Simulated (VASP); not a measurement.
# LiMg3 (I4/mmm) in VASP: notebook

The runs below take LiMg3 through relaxation of cell and atoms, single point, with PBEsol.

All numbers are computed with VASP 6.6.1; they aren't measurements. Logs are shortened: lines on timing, memory, paths and dates and some standing lists are left out, and cuts for length are marked.

### Step 1. The cell of the first run

It takes space group I4/mmm (No. 139, tetragonal). The conventional cell has a = 4.546 Å, b = 4.546 Å, c = 8.484 Å, α = 90.00°, β = 90.00°, γ = 90.00°. Li (site symmetry 4/mmm) has 14 Mg at 3.11 to 4.24 Å within 4.3 Å. Within 4.3 Å of Mg (site symmetry 4/mmm) lie 8 Mg at 3.11 Å and 6 Li at 3.21 to 4.24 Å. Within 4.3 Å of Mg (site symmetry -4m2) lie 4 Li at 3.11 Å and 10 Mg at 3.11 to 4.24 Å.

### Step 2. Relaxation of cell and atoms, PBEsol

INCAR

```
ALGO = Normal
EDIFF = 1E-7
EDIFFG = -0.03
ENCUT = 750
GGA = PS
GGA_COMPAT = False
IBRION = 2
ISIF = 3
ISMEAR = -1
LASPH = True
LCHARG = False
LREAL = False
LWAVE = False
NELM = 120
NELMIN = 4
NSW = 80
PREC = Accurate
SIGMA = 0.1
```

KPOINTS

```
k-points
0
Gamma
  6 6 6
```

POSCAR

```
LiMg3
1.0
   -2.2731760000      2.2731760000      4.2422110000
    2.2731760000     -2.2731760000      4.2422110000
    2.2731760000      2.2731760000     -4.2422110000
Li Mg
1 3
Direct
    0.0000000000      0.0000000000      0.0000000000
    0.5000000000      0.5000000000      0.0000000000
    0.2500000000      0.7500000000      0.5000000000
    0.7500000000      0.2500000000      0.5000000000
```

Potentials or basis: VASP PAW PBE potentials, release 64 (Li_sv, Mg).

The run is started by

```sh
> cat potpaw_PBE.64/Li_sv/POTCAR potpaw_PBE.64/Mg/POTCAR > POTCAR
> mpirun -np 1 vasp_std > vasp.out
```

OUTCAR:

```text
EDIFF = 1E-7
   EDIFFG = -0.03
   ENCUT = 750
   GGA = PS
   IBRION = 2
   ISIF = 3
   ISMEAR = -1
   LASPH = True
   LREAL = False
   NELM = 120
   NELMIN = 4
   NSW = 80
   PREC = Accurate

 ion  position               nearest neighbor table
   1  0.000  0.000  0.000-   3 3.11   4 3.11   3 3.11   4 3.11   4 3.11   3 3.11   4 3.11   3 3.11

   2  0.500  0.500  0.000-   3 3.11   4 3.11   3 3.11   4 3.11   3 3.11   4 3.11   3 3.11   4 3.11

   3  0.250  0.750  0.500-   1 3.11   2 3.11   1 3.11   2 3.11   1 3.11   2 3.11   1 3.11   2 3.11
                             4 3.21   4 3.21   4 3.21   4 3.21
   4  0.750  0.250  0.500-   1 3.11   2 3.11   1 3.11   2 3.11   2 3.11   1 3.11   2 3.11   1 3.11
                             3 3.21   3 3.21   3 3.21   3 3.21

  LATTYP: Found a body centered tetragonal cell.
 ALAT       =     4.5463520000
 C/A-ratio  =     1.8662043766

  Lattice vectors:

 A1 = (  -2.2731760000,   2.2731760000,   4.2422110000)
 A2 = (   2.2731760000,  -2.2731760000,   4.2422110000)
 A3 = (   2.2731760000,   2.2731760000,  -4.2422110000)

Analysis of symmetry for initial positions (statically):
=====================================================================
 Subroutine PRICEL returns:
 Original cell was already a primitive cell.

 Routine SETGRP: Setting up the symmetry group for a
 body centered tetragonal supercell.

 Subroutine GETGRP returns: Found 16 space group operations
 (whereof 16 operations were pure point group operations)
 out of a pool of 16 trial point group operations.

The static configuration has the point symmetry D_4h.

Analysis of symmetry for dynamics (positions and initial velocities):
=====================================================================
 Subroutine PRICEL returns:
 Original cell was already a primitive cell.

 Routine SETGRP: Setting up the symmetry group for a
 body centered tetragonal supercell.

 Subroutine GETGRP returns: Found 16 space group operations
 (whereof 16 operations were pure point group operations)
 out of a pool of 16 trial point group operations.

The dynamic configuration has the point symmetry D_4h.

 Subroutine INISYM returns: Found 16 space group operations
 (whereof 16 operations are pure point group operations),
 and found     1 'primitive' translations

----------------------------------------------------------------------------------------

                                     Primitive cell

  volume of cell :      87.6836

  direct lattice vectors                    reciprocal lattice vectors
    -2.273176000  2.273176000  4.242211000     0.000000000  0.219956572  0.117863067
     2.273176000 -2.273176000  4.242211000     0.219956572  0.000000000  0.117863067
     2.273176000  2.273176000 -4.242211000     0.219956572  0.219956572  0.000000000

  length of vectors
     5.322688458  5.322688458  5.322688458     0.249544778  0.249544778  0.311065567

  position of ions in fractional coordinates (direct lattice)
     0.000000000  0.000000000  0.000000000
     0.500000000  0.500000000  0.000000000
     0.250000000  0.750000000  0.500000000
     0.750000000  0.250000000  0.500000000

  ion indices of the primitive-cell ions
   primitive index   ion index
                 1           1
                 2           2
                 3           3
                 4           4

----------------------------------------------------------------------------------------

 KPOINTS: k-points

Automatic generation of k-mesh.
 Grid dimensions read from file:
 generate k-points for:    6    6    6

 Generating k-lattice:

  Cartesian coordinates                     Fractional coordinates (reciprocal lattice)
     0.000000000  0.036659429  0.019643845     0.166666667  0.000000000  0.000000000
     0.036659429  0.000000000  0.019643845     0.000000000  0.166666667  0.000000000
     0.036659429  0.036659429  0.000000000     0.000000000  0.000000000  0.166666667

  Length of vectors
     0.041590796  0.041590796  0.051844261

  Shift w.r.t. Gamma in fractional coordinates (k-lattice)
     0.000000000  0.000000000  0.000000000

 Subroutine IBZKPT returns following result:
 ===========================================

 Found     30 irreducible k-points:

 Following reciprocal coordinates:
            Coordinates               Weight
  0.000000  0.000000  0.000000      1.000000
  0.166667  0.000000  0.000000      8.000000
  0.333333 -0.000000  0.000000      8.000000
  0.500000 -0.000000  0.000000      4.000000
  0.166667  0.166667  0.000000      8.000000
  0.333333  0.166667  0.000000     16.000000
[... 16 lines left out ...]
 -0.333333 -0.333333  0.166667      8.000000
 -0.166667 -0.333333  0.166667      8.000000
 [... further k-points ...]
   k-points           NKPTS =     30   k-points in BZ     NKDIM =     30   number of bands    NBANDS=      8
   number of dos      NEDOS =    301   number of ions     NIONS =      4
   total plane-waves  NPLWV = 110592
   dimension x,y,z NGX =    48 NGY =   48 NGZ =   48
   dimension x,y,z NGXF=    96 NGYF=   96 NGZF=   96
   ions per type =               1   3
   NGX,Y,Z   is equivalent  to a cutoff of  14.99, 14.99, 14.99 a.u.
   NGXF,Y,Z  is equivalent  to a cutoff of  29.98, 29.98, 29.98 a.u.
 SYSTEM =  unknown system
   PREC   = accura    normal or accurate (medium, high low for compatibility)
   ISTART =      0    job   : 0-new  1-cont  2-samecut
   ICHARG =      2    charge: 1-file 2-atom 10-const
   ISPIN  =      1    spin polarized calculation?
   LNONCOLLINEAR =      F non collinear calculations
   LSORBIT =      F    spin-orbit coupling
   LASPH  =      T    aspherical Exc in radial PAW
   ENCUT  =  750.0 eV  55.12 Ry    7.42 a.u.  11.89 11.89 11.89*2*pi/ulx,y,z
   NELM   =    120;   NELMIN=  4; NELMDL= -5     # of ELM steps
   EDIFF  = 0.1E-06   stopping-criterion for ELM
   LREAL  =      F    real-space projection
   EDIFFG = -.3E-01   stopping-criterion for IOM
   NSW    =     80    number of steps for IOM
   IBRION =      2    ionic relax: 0-MD 1-quasi-New 2-CG
   NFREE  =      1    steps in history (QN), initial steepest desc. (CG)
   ISIF   =      3    stress and relaxation
   ISYM   =      2    0-nonsym 1-usesym 2-fastsym
   POTIM  = 0.5000    time-step for ionic-motion
   TEBEG  =    0.0;   TEEND  =   0.0 temperature during run
   PSTRESS=    0.0 pullay stress
   NELECT =       9.0000    total number of electrons
   NUPDOWN=      -1.0000    fix difference up-down
   EMIN   =  10.00;   EMAX   =-10.00  energy-range for DOS
   EFERMI =   0.00;   METHOD = LEGACY
   ISMEAR =    -1;   SIGMA  =   0.10  broadening in eV -4-tet -1-fermi 0-gaus
   EFERMI_NEDOS =   21; number of points for ismear=-14 and -15
   IALGO  =     38    algorithm
   IMIX   =      4    mixing-type and parameters
     AMIX     =   0.40;   BMIX     =  1.00
     AMIX_MAG =   1.60;   BMIX_MAG =  1.00
  volume/ion in A,a.u.               =      21.92       147.93
  Fermi-wavevector in a.u.,A,eV,Ry     =   0.766507  1.448488  7.993875  0.587533
  Thomas-Fermi vector in A             =   1.866861
   LORBIT       =      0    0 simple, 1 ext, 2 COOP (PROOUT), +10 PAW based schemes
   GGA     = PS    functional components
   LHFCALC =     F    Hartree Fock is set to
   AEXX    =    0.0000 exact exchange contribution
   IVDW    =     0    specifies the selected vdW correction
   LEPSILON=     F    determine dielectric tensor
   LRPA    =     F    only Hartree local field effects (RPA)
 conjugate gradient relaxation of ions
 non-spin polarized calculation
  energy-cutoff  :      750.00
  volume of cell :       87.68
 maximum number of plane-waves:      4110
   NGX = 23   NGY = 23   NGZ = 23

--------------------------------------- Ionic step        1  -------------------------------------------

 number of electron       9.0000000 magnetization

 Free energy of the ion-electron system (eV)
  ---------------------------------------------------
  ext. energy  EPLUGINS =         0.00000000
  ---------------------------------------------------
  free energy    TOTEN  =        -7.25319841 eV

  energy without entropy =       -7.20119325  energy(sigma->0) =       -7.22719583

------------------------ aborting loop because EDIFF is reached ----------------------------------------

  FORCE on cell =-STRESS in cart. coord.  units (eV):
  Direction    XX          YY          ZZ          XY          YZ          ZX
  --------------------------------------------------------------------------------------
  -------------------------------------------------------------------------------------
  Total       -0.3501572     -0.3501572     -0.1686677      0.0000000     -0.0000000      0.0000000
  in kB       -6.3981628     -6.3981628     -3.0819398      0.0000000     -0.0000000      0.0000000
  external PRESSURE =      -5.2927551 kB  Pullay stress =       0.0000000 kB
[... 99 lines left out ...]
  energy  without entropy=       -7.2056037932  energy(sigma->0) =       -7.23089983

--------------------------------------- Ionic step        4  -------------------------------------------

 number of electron       9.0000001 magnetization

 Free energy of the ion-electron system (eV)
  ---------------------------------------------------
  ext. energy  EPLUGINS =         0.00000000
  ---------------------------------------------------
  free energy    TOTEN  =        -7.25643957 eV

  energy without entropy =       -7.20629812  energy(sigma->0) =       -7.23136885

 E-fermi :   2.2812     XC(G=0):  -8.3176

 val. band max:        2.1967272858   @ k =   0.5000   0.5000   0.5000
 cond. band min:       2.3139666635   @ k =  -0.1667   0.1667   0.0000
 fundamental gap:      0.1172393777
 Fermi energy:         2.2812400171

 k-point     1 :       0.0000    0.0000    0.0000
  band No.  band energies     occupation
      1     -43.4465      2.00000
      2      -4.1459      2.00000
      3       3.0245      0.00118
      4       4.0743      0.00000
      5       4.0743      0.00000
      6       4.1618      0.00000
      7       4.1618      0.00000
      8       4.4597      0.00000
[... 243 lines left out ...]
 k-point    24 :      -0.1667   -0.3333    0.1667
  band No.  band energies     occupation
      1     -43.4465      2.00000
      2      -3.4670      2.00000
      3       0.4496      2.00000
      4       1.2578      1.99993
      5       2.8646      0.00584
      6       3.9955      0.00000
      7       5.4316      0.00000
      8       5.8546      0.00000

 [... further k-points ...]

------------------------ aborting loop because EDIFF is reached ----------------------------------------

  FORCE on cell =-STRESS in cart. coord.  units (eV):
  Direction    XX          YY          ZZ          XY          YZ          ZX
  --------------------------------------------------------------------------------------
  -------------------------------------------------------------------------------------
  Total       -0.0280045     -0.0280045      0.1179485      0.0000000     -0.0000000      0.0000000
  in kB       -0.5214004     -0.5214004      2.1960222      0.0000000     -0.0000000      0.0000000
  external PRESSURE =       0.3844071 kB  Pullay stress =       0.0000000 kB
[... 19 lines left out ...]
  FREE ENERGIE OF THE ION-ELECTRON SYSTEM (eV)
  ---------------------------------------------------
  free  energy   TOTEN  =        -7.2564395728 eV

  energy  without entropy=       -7.2062981243  energy(sigma->0) =       -7.23136885

 reached required accuracy - stopping structural energy minimisation
```

Run time: 1.8 min. Hardware: 1 thread of Intel Xeon 8481C, shared host; peak memory 0.35 GiB.

What came out:

```
Free energy                           : -7.2564 eV
Relaxed volume                        : 21.51 Å³/atom
Relaxed cell                          : a = 5.300 Å, b = 5.300 Å, c = 5.300 Å, α = 129.65°, β = 129.65°, γ = 73.96°
Space group after relaxing (to 0.1 Å) : I4/mmm (No. 139)
Energy gained by relaxing             : 0.8 meV/atom
Ionic steps                           : 4
Pressure after relaxing               : 0.0 GPa
Band gap on the k mesh                : zero (an odd number of electrons rules out a gap without spin polarisation)
```

Stress tensor (GPa, compression positive):
```
-0.05  0.00  0.00
 0.00 -0.05  0.00
 0.00  0.00  0.22
```

The path:
```
step  energy change (eV)  largest force (eV/Å)  pressure (GPa)  volume (Å³)
   1              0.0000                0.0000           -0.53        87.68
   2             -0.0024                0.0000           -0.22        86.77
   3             -0.0030                0.0000            0.04        86.04
   4             -0.0032                0.0000            0.04        86.05
```

Final structure:
```yaml
crystal:
  lattice:
    - [-2.25423, 2.25423, 4.23361]
    - [2.25423, -2.25423, 4.23361]
    - [2.25423, 2.25423, -4.23361]
  atoms:
    - { symbol: Li, position: [0.00000, 0.00000, 0.00000] }
    - { symbol: Mg, position: [0.50000, 0.50000, 0.00000] }
    - { symbol: Mg, position: [0.25000, 0.75000, 0.50000] }
    - { symbol: Mg, position: [0.75000, 0.25000, 0.50000] }
```

Levels at points of the mesh, in eV from the Fermi level:
| k point | band 1 | band 2 | band 3 | band 4 | band 5 | band 6 | band 7 | band 8 |
| --- | --- | --- | --- | --- | --- | --- | --- | --- |
| (0.00, 0.00, 0.00) | -45.73 | -6.43 | 0.74 | 1.79 | 1.79 | 1.88 | 1.88 | 2.18 |
| (0.50, 0.00, 0.00) | -45.73 | -4.49 | -3.84 | -0.36 | -0.16 | 2.09 | 2.10 | 3.23 |
| (0.50, 0.50, 0.00) | -45.73 | -3.12 | -2.86 | -1.47 | -1.25 | -0.88 | 0.35 | 4.00 |
| (0.50, 0.50, 0.50) | -45.73 | -4.79 | -4.05 | -0.08 | -0.08 | 1.12 | 1.68 | 7.19 |

Caveat: the PAW data sets were made with another functional, which shifts forces and pressure a little.

### Step 3. Single point, PBEsol

This run uses another cell than the first one, of 21.59 Å³/atom.

INCAR

```
SYSTEM = LiMg3
PREC = Accurate
ENCUT = 750
EDIFF = 1E-6
ISMEAR = -1
SIGMA = 0.1
LREAL = .False.
LASPH = .True.
NELM = 120
ALGO = Normal
ISIF = 2
LWAVE = .False.
LCHARG = .False.
GGA = PS
NBANDS = 12
GGA_COMPAT = .False.
```

KPOINTS

```
regular mesh
0
Gamma
  6 6 6
  0 0 0
```

POSCAR

```
LiMg3
1.0
   -2.2409548868      2.2409548868      4.2995005217
    2.2409548868     -2.2409548868      4.2995005217
    2.2409548868      2.2409548868     -4.2995005217
Li Mg
1 3
Direct
    0.0000000000      0.0000000000      0.0000000000
    0.5000000000      0.5000000000      0.0000000000
    0.2500000000      0.7500000000      0.5000000000
    0.7500000000      0.2500000000      0.5000000000
```

Potentials or basis: VASP PAW PBE potentials, release 64 (Li_sv, Mg).

The run is started by

```sh
> cat potpaw_PBE.64/Li_sv/POTCAR potpaw_PBE.64/Mg/POTCAR > POTCAR
> mpirun -np 1 vasp_std > vasp.out
```

It took 54 s on 1 thread of Intel Xeon 8481C, shared host; peak memory 0.33 GiB.

Results (log left out):

```
Free energy            : -7.2574 eV
Pressure               : -0.1 GPa
Band gap on the k mesh : zero (an odd number of electrons rules out a gap without spin polarisation)
```

Levels at points of the mesh, in eV from the Fermi level:
| k point | band 1 | band 2 | band 3 | band 4 | band 5 | band 6 | band 7 | band 8 | band 9 |
| --- | --- | --- | --- | --- | --- | --- | --- | --- | --- |
| (0.00, 0.00, 0.00) | -45.74 | -6.42 | 0.53 | 1.81 | 1.81 | 1.91 | 1.91 | 2.00 | 2.21 |
| (0.50, 0.00, 0.00) | -45.74 | -4.48 | -3.84 | -0.46 | -0.25 | 2.17 | 2.18 | 3.32 | 4.32 |
| (0.50, 0.50, 0.00) | -45.74 | -3.07 | -2.83 | -1.49 | -1.25 | -0.91 | 0.33 | 3.83 | 4.13 |
| (0.50, 0.50, 0.50) | -45.74 | -4.86 | -4.09 | 0.00 | 0.00 | 1.23 | 1.75 | 7.09 | 7.09 |

Caveat: the PAW data sets were made with another functional, which shifts forces and pressure a little.

The gap in the log of VASP goes by the Fermi energy; the results here count the filled bands.